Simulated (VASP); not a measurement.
# HfPbO3 (Pm-3m) in VASP: single point with PBEsol

Aim: the single point of HfPbO3 with PBEsol.

Program: VASP 6.6.1. These are calculated values, not measurements. Logs are shortened: lines on timing, memory, paths and dates and some standing lists are left out, and cuts for length are marked.

### 1 The cell of the first run

The structure is cubic, space group Pm-3m (No. 221). The conventional cell has a = 4.155 Å, b = 4.155 Å, c = 4.155 Å, α = 90.00°, β = 90.00°, γ = 90.00°. Hf (site symmetry m-3m) has 6 O at 2.08 Å within 2.8 Å. Within 3.9 Å of Pb (site symmetry m-3m) lie 12 O at 2.94 Å and 8 Hf at 3.60 Å. O (site symmetry 4/mmm) has 2 Hf at 2.08 Å within 2.8 Å.

### 2 Single point, PBEsol

INCAR

```
ALGO = Normal
EDIFF = 1E-7
ENCUT = 520
GGA = PS
ISIF = 2
ISMEAR = 0
LASPH = True
LCHARG = False
LREAL = False
LWAVE = False
NBANDS = 29
NELM = 80
PREC = Accurate
SIGMA = 0.01
```

KPOINTS

```
k-points
0
Gamma
  4 4 4
```

POSCAR

```
HfPbO3
1.0
    4.1554800000      0.0000000000      0.0000000000
    0.0000000000      4.1554800000      0.0000000000
    0.0000000000      0.0000000000      4.1554800000
Hf Pb O
1 1 3
Direct
    0.5000000000      0.5000000000      0.5000000000
    0.0000000000      0.0000000000      0.0000000000
    0.0000000000      0.5000000000      0.5000000000
    0.5000000000      0.0000000000      0.5000000000
    0.5000000000      0.5000000000      0.0000000000
```

Potentials or basis: VASP PAW PBE potentials, release 64 (Hf_pv, Pb_d, O).

The run is started by

```sh
> cat potpaw_PBE.64/Hf_pv/POTCAR potpaw_PBE.64/Pb_d/POTCAR potpaw_PBE.64/O/POTCAR > POTCAR
> mpirun -np 1 vasp_std > vasp.out
```

OUTCAR:

```text
EDIFF = 1E-7
   ENCUT = 520
   GGA = PS
   ISIF = 2
   ISMEAR = 0
   LASPH = True
   LREAL = False
   NELM = 80
   PREC = Accurate

 ion  position               nearest neighbor table
   1  0.500  0.500  0.500-   3 2.08   4 2.08   5 2.08   5 2.08   4 2.08   3 2.08   2 3.60   2 3.60
                             2 3.60   2 3.60   2 3.60   2 3.60   2 3.60   2 3.60
   2  0.000  0.000  0.000-   3 2.94   4 2.94   5 2.94   3 2.94   4 2.94   3 2.94   5 2.94   3 2.94
                             4 2.94   5 2.94   4 2.94   5 2.94   1 3.60   1 3.60   1 3.60   1 3.60
   3  0.000  0.500  0.500-   1 2.08   1 2.08   2 2.94   2 2.94   2 2.94   2 2.94
   4  0.500  0.000  0.500-   1 2.08   1 2.08   2 2.94   2 2.94   2 2.94   2 2.94
   5  0.500  0.500  0.000-   1 2.08   1 2.08   2 2.94   2 2.94   2 2.94   2 2.94

  LATTYP: Found a simple cubic cell.
 ALAT       =     4.1554800000

  Lattice vectors:

 A1 = (   4.1554800000,   0.0000000000,   0.0000000000)
 A2 = (   0.0000000000,   4.1554800000,   0.0000000000)
 A3 = (   0.0000000000,   0.0000000000,   4.1554800000)

Analysis of symmetry for initial positions (statically):
=====================================================================
 Subroutine PRICEL returns:
 Original cell was already a primitive cell.

 Routine SETGRP: Setting up the symmetry group for a
 simple cubic supercell.

 Subroutine GETGRP returns: Found 48 space group operations
 (whereof 48 operations were pure point group operations)
 out of a pool of 48 trial point group operations.

The static configuration has the point symmetry O_h .

Analysis of symmetry for dynamics (positions and initial velocities):
=====================================================================
 Subroutine PRICEL returns:
 Original cell was already a primitive cell.

 Routine SETGRP: Setting up the symmetry group for a
 simple cubic supercell.

 Subroutine GETGRP returns: Found 48 space group operations
 (whereof 48 operations were pure point group operations)
 out of a pool of 48 trial point group operations.

The dynamic configuration has the point symmetry O_h .

 Subroutine INISYM returns: Found 48 space group operations
 (whereof 48 operations are pure point group operations),
 and found     1 'primitive' translations

----------------------------------------------------------------------------------------

                                     Primitive cell

  volume of cell :      71.7569
[... 80 lines left out ...]
   EDIFF  = 0.1E-06   stopping-criterion for ELM
   LREAL  =      F    real-space projection
   EDIFFG = 0.1E-05   stopping-criterion for IOM
   NSW    =      0    number of steps for IOM
   IBRION =     -1    ionic relax: 0-MD 1-quasi-New 2-CG
   NFREE  =      0    steps in history (QN), initial steepest desc. (CG)
   ISIF   =      2    stress and relaxation
   ISYM   =      2    0-nonsym 1-usesym 2-fastsym
   POTIM  = 0.5000    time-step for ionic-motion
   TEBEG  =    0.0;   TEEND  =   0.0 temperature during run
   PSTRESS=    0.0 pullay stress
   NELECT =      42.0000    total number of electrons
   NUPDOWN=      -1.0000    fix difference up-down
   EMIN   =  10.00;   EMAX   =-10.00  energy-range for DOS
   EFERMI =   0.00;   METHOD = LEGACY
   ISMEAR =     0;   SIGMA  =   0.01  broadening in eV -4-tet -1-fermi 0-gaus
   EFERMI_NEDOS =   21; number of points for ismear=-14 and -15
   IALGO  =     38    algorithm
   IMIX   =      4    mixing-type and parameters
     AMIX     =   0.40;   BMIX     =  1.00
     AMIX_MAG =   1.60;   BMIX_MAG =  1.00
  volume/ion in A,a.u.               =      14.35        96.85
  Fermi-wavevector in a.u.,A,eV,Ry     =   1.369420  2.587829 25.515165  1.875312
  Thomas-Fermi vector in A             =   2.495297
   LORBIT       =      0    0 simple, 1 ext, 2 COOP (PROOUT), +10 PAW based schemes
   GGA     = PS    functional components
   LHFCALC =     F    Hartree Fock is set to
   AEXX    =    0.0000 exact exchange contribution
   IVDW    =     0    specifies the selected vdW correction
   LEPSILON=     F    determine dielectric tensor
   LRPA    =     F    only Hartree local field effects (RPA)
 non-spin polarized calculation
 Gauss-broadening in eV      SIGMA  =   0.01
  energy-cutoff  :      520.00
  volume of cell :       71.76
 maximum number of plane-waves:      1956
 NGX is ok and might be reduce to    32
   NGX = 15   NGY = 15   NGZ = 15

 number of electron      42.0000007 magnetization

 Free energy of the ion-electron system (eV)
  ---------------------------------------------------
  ext. energy  EPLUGINS =         0.00000000
  ---------------------------------------------------
  free energy    TOTEN  =       -42.99457712 eV

  energy without entropy =      -42.99457712  energy(sigma->0) =      -42.99457712

 E-fermi :   3.9986     XC(G=0): -11.2220

 val. band max:        3.8622091625   @ k =   0.5000   0.5000   0.0000
 cond. band min:       6.1711426357   @ k =   0.5000   0.0000   0.0000
 fundamental gap:      2.3089334732
 Fermi energy:         3.9986086866

 k-point     1 :       0.0000    0.0000    0.0000
  band No.  band energies     occupation
      1     -24.8716      2.00000
      2     -24.8716      2.00000
      3     -24.8716      2.00000
      4     -13.1403      2.00000
      5     -12.4499      2.00000
      6     -12.4499      2.00000
[... 309 lines left out ...]
     28      14.2172      0.00000
     29      14.2172      0.00000

------------------------ aborting loop because EDIFF is reached ----------------------------------------

  FORCE on cell =-STRESS in cart. coord.  units (eV):
  Direction    XX          YY          ZZ          XY          YZ          ZX
  --------------------------------------------------------------------------------------
  -------------------------------------------------------------------------------------
  Total       -2.6184951     -2.6184951     -2.6184951      0.0000000     -0.0000000     -0.0000000
  in kB      -58.4653769    -58.4653769    -58.4653769      0.0000000     -0.0000000     -0.0000000
  external PRESSURE =     -58.4653769 kB  Pullay stress =       0.0000000 kB

 VOLUME and BASIS-vectors are now :
 -----------------------------------------------------------------------------
  energy-cutoff  :      520.00
  volume of cell :       71.76
      direct lattice vectors                 reciprocal lattice vectors
     4.155480000  0.000000000  0.000000000     0.240646087  0.000000000  0.000000000
     0.000000000  4.155480000  0.000000000     0.000000000  0.240646087  0.000000000
     0.000000000  0.000000000  4.155480000     0.000000000  0.000000000  0.240646087

 POSITION                                       TOTAL-FORCE (eV/Angst)
 -----------------------------------------------------------------------------------
      2.07774      2.07774      2.07774         0.000000      0.000000      0.000000
      0.00000      0.00000      0.00000         0.000000      0.000000      0.000000
      0.00000      2.07774      2.07774         0.000000      0.000000      0.000000
      2.07774      0.00000      2.07774         0.000000      0.000000      0.000000
      2.07774      2.07774      0.00000         0.000000      0.000000      0.000000
 -----------------------------------------------------------------------------------
    total drift:                                0.000000     -0.000000     -0.000000

  FREE ENERGIE OF THE ION-ELECTRON SYSTEM (eV)
  ---------------------------------------------------
  free  energy   TOTEN  =       -42.9945771171 eV

  energy  without entropy=      -42.9945771171  energy(sigma->0) =      -42.99457712
```

OSZICAR:

```text
N       E                     dE             d eps       ncg     rms          rms(c)
DAV:   1     0.403863218796E+03    0.40386E+03   -0.21553E+04   580   0.158E+03
DAV:   2    -0.316396127614E+01   -0.40703E+03   -0.38506E+03   618   0.436E+02
DAV:   3    -0.485788662279E+02   -0.45415E+02   -0.44303E+02   739   0.144E+02
DAV:   4    -0.502189842608E+02   -0.16401E+01   -0.16364E+01   690   0.281E+01
DAV:   5    -0.502706141347E+02   -0.51630E-01   -0.51608E-01   756   0.482E+00    0.627E+01
DAV:   6    -0.433114346734E+02    0.69592E+01   -0.32977E+01   732   0.344E+01    0.519E+01
DAV:   7    -0.430779117041E+02    0.23352E+00   -0.25050E+00   658   0.932E+00    0.321E+01
DAV:   8    -0.430109580745E+02    0.66954E-01   -0.32976E-01   782   0.608E+00    0.807E+00
DAV:   9    -0.429947656730E+02    0.16192E-01   -0.82267E-02   766   0.203E+00    0.206E+00
DAV:  10    -0.429944689641E+02    0.29671E-03   -0.29847E-03   771   0.789E-01    0.580E-01
DAV:  11    -0.429945789411E+02   -0.10998E-03   -0.58749E-04   843   0.195E-01    0.498E-02
DAV:  12    -0.429945773194E+02    0.16217E-05   -0.50179E-05   734   0.101E-01    0.791E-03
DAV:  13    -0.429945772237E+02    0.95727E-07   -0.68107E-06   870   0.305E-02    0.485E-03
DAV:  14    -0.429945771186E+02    0.10514E-06   -0.66200E-07   742   0.673E-03    0.219E-03
DAV:  15    -0.429945771171E+02    0.14770E-08   -0.53919E-08   428   0.252E-03
   1 F= -.42994577E+02 E0= -.42994577E+02  d E =-.419388E-84
```

Wall time 16 s (1 thread of Intel Xeon 6975P-C (Granite Rapids), shared host); peak memory 0.18 GiB.

Results:

- Free energy: -42.9946 eV
- Pressure: -5.8 GPa
- Band gap on the k mesh: 2.31 eV, indirect (least direct gap 2.38 eV)

Levels at points of the mesh, in eV from the valence-band top:
```csv
k point,band 18,band 19,band 20,band 21,band 22,band 23,band 24,band 25
"(0.00, 0.00, 0.00)",-0.99,-0.49,-0.49,-0.49,4.09,4.09,4.09,6.41
"(0.50, 0.00, 0.00)",-1.24,-0.51,-0.51,-0.07,2.31,4.15,5.14,5.14
"(0.50, 0.50, 0.00)",-2.06,-1.59,-1.06,0.00,4.29,4.40,4.40,6.41
"(0.50, 0.50, 0.50)",-3.85,-0.02,-0.02,-0.02,5.68,5.68,5.68,7.88
```

Caveat: the PAW data sets were made with another functional, which shifts forces and pressure a little; spin-orbit coupling is left out, which moves the levels of the heavy elements. A k mesh can miss the band edges.
